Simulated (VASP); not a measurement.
# CsO2 (I4/mmm) in VASP: a series of runs

Runs on CsO2. Level: PBEsol. Tasks: single point.

All numbers are computed with VASP 6.6.1; they aren't measurements. Logs are shortened: lines on timing, memory, paths and dates and some standing lists are left out, and cuts for length are marked.

**1. The cell of the first run**

The structure is tetragonal, space group I4/mmm (No. 139). The conventional cell has a = 4.477 Å, b = 4.477 Å, c = 7.350 Å, α = 90.00°, β = 90.00°, γ = 90.00°. Cs (site symmetry 4/mmm) has 10 O at 3.08 to 3.22 Å within 4.1 Å. O (site symmetry 4mm) has 1 O at 1.19 Å within 1.6 Å.

**2. Single point, PBEsol**

INCAR reads:

```
ALGO = Normal ; EDIFF = 1E-6
ENCUT = 520 ; GGA = PS
ISIF = 2 ; ISMEAR = 0
LASPH = T ; LCHARG = T
LELF = T ; LREAL = F
LVHAR = T ; LWAVE = F
NBANDS = 18 ; NELM = 100
PREC = Accurate ; SIGMA = 0.15
```

KPOINTS reads:

```
k-points
0
Gamma
  16 16 16
```

POSCAR reads:

```
CsO2
1.0
   -2.2385000000      2.2385000000      3.6750000000
    2.2385000000     -2.2385000000      3.6750000000
    2.2385000000      2.2385000000     -3.6750000000
Cs O
1 2
Direct
    0.0000000000      0.0000000000      0.0000000000
    0.4189000000      0.4189000000      0.0000000000
    0.5811000000      0.5811000000      0.0000000000
```

Potentials or basis: VASP PAW PBE potentials, release 64 (Cs_sv, O).

On the command line:

```
$ cat potpaw_PBE.64/Cs_sv/POTCAR potpaw_PBE.64/O/POTCAR > POTCAR
$ mpirun -np 1 vasp_std > vasp.out
```

OUTCAR:

```text
EDIFF = 1E-6
   ENCUT = 520
   GGA = PS
   ISIF = 2
   ISMEAR = 0
   LASPH = T
   LREAL = F
   NELM = 100
   PREC = Accurate

 ion  position               nearest neighbor table
   1  0.000  0.000  0.000-
   2  0.419  0.419  0.000-   3 1.19
   3  0.581  0.581  0.000-   2 1.19

  LATTYP: Found a body centered tetragonal cell.
 ALAT       =     4.4770000000
 C/A-ratio  =     1.6417243690

  Lattice vectors:

 A1 = (  -2.2385000000,   2.2385000000,   3.6750000000)
 A2 = (   2.2385000000,  -2.2385000000,   3.6750000000)
 A3 = (   2.2385000000,   2.2385000000,  -3.6750000000)

Analysis of symmetry for initial positions (statically):
=====================================================================
 Subroutine PRICEL returns:
 Original cell was already a primitive cell.

 Routine SETGRP: Setting up the symmetry group for a
 body centered tetragonal supercell.

 Subroutine GETGRP returns: Found 16 space group operations
 (whereof 16 operations were pure point group operations)
 out of a pool of 16 trial point group operations.

The static configuration has the point symmetry D_4h.

Analysis of symmetry for dynamics (positions and initial velocities):
=====================================================================
 Subroutine PRICEL returns:
 Original cell was already a primitive cell.

 Routine SETGRP: Setting up the symmetry group for a
 body centered tetragonal supercell.

 Subroutine GETGRP returns: Found 16 space group operations
 (whereof 16 operations were pure point group operations)
 out of a pool of 16 trial point group operations.

The dynamic configuration has the point symmetry D_4h.

 Subroutine INISYM returns: Found 16 space group operations
 (whereof 16 operations are pure point group operations),
 and found     1 'primitive' translations

----------------------------------------------------------------------------------------

                                     Primitive cell

  volume of cell :      73.6600

  direct lattice vectors                    reciprocal lattice vectors
    -2.238500000  2.238500000  3.675000000     0.000000000  0.223363860  0.136054422
     2.238500000 -2.238500000  3.675000000     0.223363860  0.000000000  0.136054422
     2.238500000  2.238500000 -3.675000000     0.223363860  0.223363860  0.000000000

  length of vectors
     4.850504046  4.850504046  4.850504046     0.261538180  0.261538180  0.315884200
[... 76 lines left out ...]
   ICHARG =      2    charge: 1-file 2-atom 10-const
   ISPIN  =      1    spin polarized calculation?
   LNONCOLLINEAR =      F non collinear calculations
   LSORBIT =      F    spin-orbit coupling
   LASPH  =      T    aspherical Exc in radial PAW
   ENCUT  =  520.0 eV  38.22 Ry    6.18 a.u.   9.02  9.02  9.02*2*pi/ulx,y,z
   NELM   =    100;   NELMIN=  2; NELMDL= -5     # of ELM steps
   EDIFF  = 0.1E-05   stopping-criterion for ELM
   LREAL  =      F    real-space projection
   EDIFFG = 0.1E-04   stopping-criterion for IOM
   NSW    =      0    number of steps for IOM
   IBRION =     -1    ionic relax: 0-MD 1-quasi-New 2-CG
   NFREE  =      0    steps in history (QN), initial steepest desc. (CG)
   ISIF   =      2    stress and relaxation
   ISYM   =      2    0-nonsym 1-usesym 2-fastsym
   POTIM  = 0.5000    time-step for ionic-motion
   TEBEG  =    0.0;   TEEND  =   0.0 temperature during run
   PSTRESS=    0.0 pullay stress
   NELECT =      21.0000    total number of electrons
   NUPDOWN=      -1.0000    fix difference up-down
   EMIN   =  10.00;   EMAX   =-10.00  energy-range for DOS
   EFERMI =   0.00;   METHOD = LEGACY
   ISMEAR =     0;   SIGMA  =   0.15  broadening in eV -4-tet -1-fermi 0-gaus
   EFERMI_NEDOS =   21; number of points for ismear=-14 and -15
   IALGO  =     38    algorithm
   IMIX   =      4    mixing-type and parameters
     AMIX     =   0.40;   BMIX     =  1.00
     AMIX_MAG =   1.60;   BMIX_MAG =  1.00
  volume/ion in A,a.u.               =      24.55       165.69
  Fermi-wavevector in a.u.,A,eV,Ry     =   1.077467  2.036118 15.795489  1.160936
  Thomas-Fermi vector in A             =   2.213380
   LORBIT       =      0    0 simple, 1 ext, 2 COOP (PROOUT), +10 PAW based schemes
   GGA     = PS    functional components
   LHFCALC =     F    Hartree Fock is set to
   AEXX    =    0.0000 exact exchange contribution
   IVDW    =     0    specifies the selected vdW correction
   LEPSILON=     F    determine dielectric tensor
   LRPA    =     F    only Hartree local field effects (RPA)
 non-spin polarized calculation
 Gauss-broadening in eV      SIGMA  =   0.15
  energy-cutoff  :      520.00
  volume of cell :       73.66
 maximum number of plane-waves:      2014
   NGX = 19   NGY = 19   NGZ = 19

 number of electron      20.9999997 magnetization

 Free energy of the ion-electron system (eV)
  ---------------------------------------------------
  ext. energy  EPLUGINS =         0.00000000
  ---------------------------------------------------
  free energy    TOTEN  =       -13.21010285 eV

  energy without entropy =      -13.12572068  energy(sigma->0) =      -13.16791177

 E-fermi :   1.3838     XC(G=0):  -8.1838

 val. band max:        1.3836098730   @ k =  -0.1875   0.4375   0.1250
 cond. band min:       1.3848197042   @ k =  -0.3750   0.1875   0.0625
 fundamental gap:      0.0012098312
 Fermi energy:         1.3837650238

 k-point     1 :       0.0000    0.0000    0.0000
  band No.  band energies     occupation
      1     -25.6135      2.00000
      2     -20.2979      2.00000
      3     -12.3720      2.00000
      4      -7.2685      2.00000
      5      -7.2685      2.00000
      6      -6.8651      2.00000
[... 481 lines left out ...]
      5      -7.2390      2.00000
      6      -6.8684      2.00000
[... 10 lines left out ...]
     17       7.8775      0.00000
     18       9.8117      0.00000

 [... further k-points ...]
[... 5 lines left out ...]
  --------------------------------------------------------------------------------------
  -------------------------------------------------------------------------------------
  Total       -0.8218378     -0.8218378     10.9143332      0.0000000      0.0000000     -0.0000000
  in kB      -17.8757866    -17.8757866    237.3975648      0.0000000      0.0000000     -0.0000000
  external PRESSURE =      67.2153305 kB  Pullay stress =       0.0000000 kB

 VOLUME and BASIS-vectors are now :
 -----------------------------------------------------------------------------
  energy-cutoff  :      520.00
  volume of cell :       73.66
      direct lattice vectors                 reciprocal lattice vectors
    -2.238500000  2.238500000  3.675000000     0.000000000  0.223363860  0.136054422
     2.238500000 -2.238500000  3.675000000     0.223363860  0.000000000  0.136054422
     2.238500000  2.238500000 -3.675000000     0.223363860  0.223363860  0.000000000

 POSITION                                       TOTAL-FORCE (eV/Angst)
 -----------------------------------------------------------------------------------
      0.00000      0.00000      0.00000         0.000000      0.000000      0.000000
      0.00000      0.00000      3.07892         0.000000      0.000000    -10.249828
      0.00000      0.00000      4.27108        -0.000000     -0.000000     10.249828
 -----------------------------------------------------------------------------------
    total drift:                                0.000000      0.000000     -0.000000

  FREE ENERGIE OF THE ION-ELECTRON SYSTEM (eV)
  ---------------------------------------------------
  free  energy   TOTEN  =       -13.2101028466 eV

  energy  without entropy=      -13.1257206840  energy(sigma->0) =      -13.16791177
```

OSZICAR:

```text
N       E                     dE             d eps       ncg     rms          rms(c)
DAV:   1     0.126279940368E+03    0.12628E+03   -0.10043E+04 12564   0.101E+03
DAV:   2    -0.569650093909E+01   -0.13198E+03   -0.12786E+03 16348   0.216E+02
DAV:   3    -0.143373903218E+02   -0.86409E+01   -0.85401E+01 14154   0.590E+01
DAV:   4    -0.144093373482E+02   -0.71947E-01   -0.71588E-01 17232   0.583E+00
DAV:   5    -0.144098596239E+02   -0.52228E-03   -0.52204E-03 14768   0.486E-01    0.683E+00
DAV:   6    -0.132991006627E+02    0.11108E+01   -0.29589E+00 15742   0.114E+01    0.265E+00
DAV:   7    -0.132151760652E+02    0.83925E-01   -0.29493E-01 14274   0.400E+00    0.132E+00
DAV:   8    -0.132086008728E+02    0.65752E-02   -0.80382E-02 14608   0.206E+00    0.254E-01
DAV:   9    -0.132108222615E+02   -0.22214E-02   -0.24596E-02 16748   0.962E-01    0.232E-01
DAV:  10    -0.132101034290E+02    0.71883E-03   -0.10190E-02 14998   0.601E-01    0.634E-02
DAV:  11    -0.132100925546E+02    0.10874E-04   -0.62079E-04 13530   0.159E-01    0.244E-02
DAV:  12    -0.132100981936E+02   -0.56390E-05   -0.53305E-05 16648   0.495E-02    0.472E-03
DAV:  13    -0.132101026981E+02   -0.45045E-05   -0.55804E-06 13474   0.140E-02    0.326E-03
DAV:  14    -0.132101028466E+02   -0.14851E-06   -0.31608E-06 14218   0.115E-02
   1 F= -.13210103E+02 E0= -.13167912E+02  d E =-.843822E-01
```

stdout:

```text
POSCAR found type information on POSCAR CsO
 POSCAR found :  2 types and       3 ions
 scaLAPACK will be used
 -----------------------------------------------------------------------------
|                                                                             |
|                                                                             |
|     You enforced a specific xc type in the INCAR file but a different       |
|     I HOPE YOU KNOW WHAT YOU ARE DOING!                                     |
|                                                                             |
 -----------------------------------------------------------------------------

 LDA part: xc-table for (Slater+PW92), standard interpolation
 POSCAR, INCAR and KPOINTS ok, starting setup
 FFT: planning ... GRIDC
 FFT: planning ... GRID_SOFT
 FFT: planning ... GRID
 WAVECAR not read
 entering main loop
```

It took 5.9 min on 1 thread of AMD EPYC 7R13 (Zen 3), shared host; peak memory 0.48 GiB.

What came out:

* Free energy: -13.2101 eV
* Pressure: 6.7 GPa
* Largest force: 10.250 eV/Å
* Band gap on the k mesh: zero (an odd number of electrons rules out a gap without spin polarisation)

Forces in eV/Å, atoms in the order of the input:
```
Cs    0.000   0.000   0.000
O     0.000   0.000 -10.250
O     0.000   0.000  10.250
```

Stress tensor (GPa, compression positive):
```
-1.79  0.00  0.00
 0.00 -1.79  0.00
 0.00  0.00 23.74
```

Levels at points of the mesh, in eV from the Fermi level:
| k point | band 7 | band 8 | band 9 | band 10 | band 11 | band 12 | band 13 | band 14 | band 15 | band 16 |
| --- | --- | --- | --- | --- | --- | --- | --- | --- | --- | --- |
| (0.00, 0.00, 0.00) | -7.77 | -6.83 | -6.83 | -0.37 | -0.37 | 2.74 | 4.09 | 5.76 | 6.26 | 6.26 |
| (0.50, 0.00, 0.00) | -7.43 | -7.40 | -6.86 | -0.10 | -0.02 | 3.26 | 5.19 | 6.20 | 6.48 | 7.25 |
| (0.50, 0.50, 0.00) | -7.63 | -6.61 | -6.48 | -0.86 | 0.06 | 4.65 | 5.22 | 6.30 | 7.40 | 7.54 |
| (0.50, 0.50, 0.50) | -7.56 | -6.68 | -6.68 | 0.12 | 0.12 | 2.86 | 4.46 | 5.56 | 7.21 | 8.00 |

Caveat: the standard files for N, O and F lose accuracy on very short bonds; the stress differs along the axes, from -2 to 24 GPa; the PAW data sets were made with another functional, which shifts forces and pressure a little; spin-orbit coupling is left out, which moves the levels of the heavy elements; an odd number of electrons without spin polarisation forces a metal; a magnetic or distorted state may lie lower.

**3. Single point, PBEsol**

INCAR reads:

```
SYSTEM = CsO2
ALGO     = Normal         ! electronic algorithm
EDIFF    = 1E-7           ! SCF threshold, eV
ENCUT    = 520            ! plane-wave cutoff, eV
GGA      = PS             ! functional
ISIF     = 2              ! what is computed and relaxed
ISMEAR   = 0              ! smearing method
LASPH    = .True.         ! aspherical terms in the spheres
LCHARG   = .True.         ! write CHGCAR
LELF     = .True.         ! ELF
LREAL    = .False.        ! projectors in reciprocal space
LVHAR    = .True.       
LWAVE    = .False.        ! write WAVECAR
NBANDS   = 18             ! bands
NELM     = 100            ! most SCF steps
PREC     = Accurate       ! precision mode
SIGMA    = 0.15           ! smearing width, eV
```

KPOINTS reads:

```
k-points
0
Gamma
  16 16 16
  0 0 0
```

POSCAR is that of step 2.

Potentials or basis: VASP PAW PBE potentials, release 64 (Cs_sv, O).

On the command line:

```
$ cat potpaw_PBE.64/Cs_sv/POTCAR potpaw_PBE.64/O/POTCAR > POTCAR
$ mpirun -np 1 vasp_std > vasp.out
```

OUTCAR:

```text
SYSTEM = CsO2
   EDIFF = 1E-7
   ENCUT = 520
   GGA = PS
   ISIF = 2
   ISMEAR = 0
   LASPH = .True.
   LREAL = .False.
   NELM = 100
   PREC = Accurate

 ion  position               nearest neighbor table
   1  0.000  0.000  0.000-
   2  0.419  0.419  0.000-   3 1.19
   3  0.581  0.581  0.000-   2 1.19

  LATTYP: Found a body centered tetragonal cell.
 ALAT       =     4.4770000000
 C/A-ratio  =     1.6417243690

  Lattice vectors:

[... 194 lines left out ...]
      6      -6.8649      2.00000
[... 481 lines left out ...]
      5      -7.2390      2.00000
      6      -6.8682      2.00000
[... 10 lines left out ...]
     17       7.8776      0.00000
     18       9.8120      0.00000

 [... further k-points ...]
[... 5 lines left out ...]
  --------------------------------------------------------------------------------------
  -------------------------------------------------------------------------------------
  Total       -0.8121790     -0.8121790     10.9205067      0.0000000      0.0000000      0.0000000
  in kB      -17.6656978    -17.6656978    237.5318432      0.0000000      0.0000000      0.0000000
  external PRESSURE =      67.4001492 kB  Pullay stress =       0.0000000 kB

 VOLUME and BASIS-vectors are now :
 -----------------------------------------------------------------------------
  energy-cutoff  :      520.00
  volume of cell :       73.66
      direct lattice vectors                 reciprocal lattice vectors
    -2.238500000  2.238500000  3.675000000     0.000000000  0.223363860  0.136054422
     2.238500000 -2.238500000  3.675000000     0.223363860  0.000000000  0.136054422
     2.238500000  2.238500000 -3.675000000     0.223363860  0.223363860  0.000000000

 POSITION                                       TOTAL-FORCE (eV/Angst)
 -----------------------------------------------------------------------------------
      0.00000      0.00000      0.00000        -0.000000     -0.000000      0.000000
      0.00000      0.00000      3.07892        -0.000000     -0.000000    -10.249311
      0.00000      0.00000      4.27108         0.000000      0.000000     10.249311
 -----------------------------------------------------------------------------------
    total drift:                                0.000000      0.000000     -0.000000

  FREE ENERGIE OF THE ION-ELECTRON SYSTEM (eV)
  ---------------------------------------------------
  free  energy   TOTEN  =       -13.2101027974 eV

  energy  without entropy=      -13.1257114945  energy(sigma->0) =      -13.16790715
```

OSZICAR:

```text
N       E                     dE             d eps       ncg     rms          rms(c)
DAV:   1     0.126279940368E+03    0.12628E+03   -0.10043E+04 12564   0.101E+03
DAV:   2    -0.569650093909E+01   -0.13198E+03   -0.12786E+03 16348   0.216E+02
DAV:   3    -0.143373903218E+02   -0.86409E+01   -0.85401E+01 14154   0.590E+01
DAV:   4    -0.144093373482E+02   -0.71947E-01   -0.71588E-01 17232   0.583E+00
DAV:   5    -0.144098596239E+02   -0.52228E-03   -0.52204E-03 14768   0.486E-01    0.683E+00
DAV:   6    -0.132991006627E+02    0.11108E+01   -0.29589E+00 15742   0.114E+01    0.265E+00
DAV:   7    -0.132151760652E+02    0.83925E-01   -0.29493E-01 14274   0.400E+00    0.132E+00
DAV:   8    -0.132086008728E+02    0.65752E-02   -0.80382E-02 14608   0.206E+00    0.254E-01
DAV:   9    -0.132108222615E+02   -0.22214E-02   -0.24596E-02 16748   0.962E-01    0.232E-01
DAV:  10    -0.132101034290E+02    0.71883E-03   -0.10190E-02 14998   0.601E-01    0.634E-02
DAV:  11    -0.132100925546E+02    0.10874E-04   -0.62079E-04 13530   0.159E-01    0.244E-02
DAV:  12    -0.132100981936E+02   -0.56390E-05   -0.53305E-05 16648   0.495E-02    0.472E-03
DAV:  13    -0.132101026981E+02   -0.45045E-05   -0.55804E-06 13474   0.140E-02    0.326E-03
DAV:  14    -0.132101028542E+02   -0.15619E-06   -0.32369E-06 16320   0.115E-02    0.237E-03
DAV:  15    -0.132101027974E+02    0.56889E-07   -0.80678E-07 15780   0.575E-03
   1 F= -.13210103E+02 E0= -.13167907E+02  d E =-.843913E-01
```

stdout:

```text
POSCAR found type information on POSCAR CsO
 POSCAR found :  2 types and       3 ions
 scaLAPACK will be used
 -----------------------------------------------------------------------------
|                                                                             |
|                                                                             |
|     You enforced a specific xc type in the INCAR file but a different       |
|     I HOPE YOU KNOW WHAT YOU ARE DOING!                                     |
|                                                                             |
 -----------------------------------------------------------------------------

 LDA part: xc-table for (Slater+PW92), standard interpolation
 POSCAR, INCAR and KPOINTS ok, starting setup
 FFT: planning ... GRIDC
 FFT: planning ... GRID_SOFT
 FFT: planning ... GRID
 WAVECAR not read
 entering main loop
```

Wall time 6.5 min (1 thread of AMD EPYC 7R13 (Zen 3), shared host); peak memory 0.48 GiB.

Results:

| Property | Result |
| --- | --- |
| Free energy | -13.2101 eV |
| Pressure | 6.7 GPa |
| Largest force | 10.249 eV/Å |
| Band gap on the k mesh | zero (an odd number of electrons rules out a gap without spin polarisation) |

Forces on the atoms (eV/Å):
```
Cs    0.000   0.000   0.000
O     0.000   0.000 -10.249
O     0.000   0.000  10.249
```

Caveat: the standard files for N, O and F lose accuracy on very short bonds; the stress differs along the axes, from -2 to 24 GPa; the PAW data sets were made with another functional, which shifts forces and pressure a little; spin-orbit coupling is left out, which moves the levels of the heavy elements; an odd number of electrons without spin polarisation forces a metal; a magnetic or distorted state may lie lower.
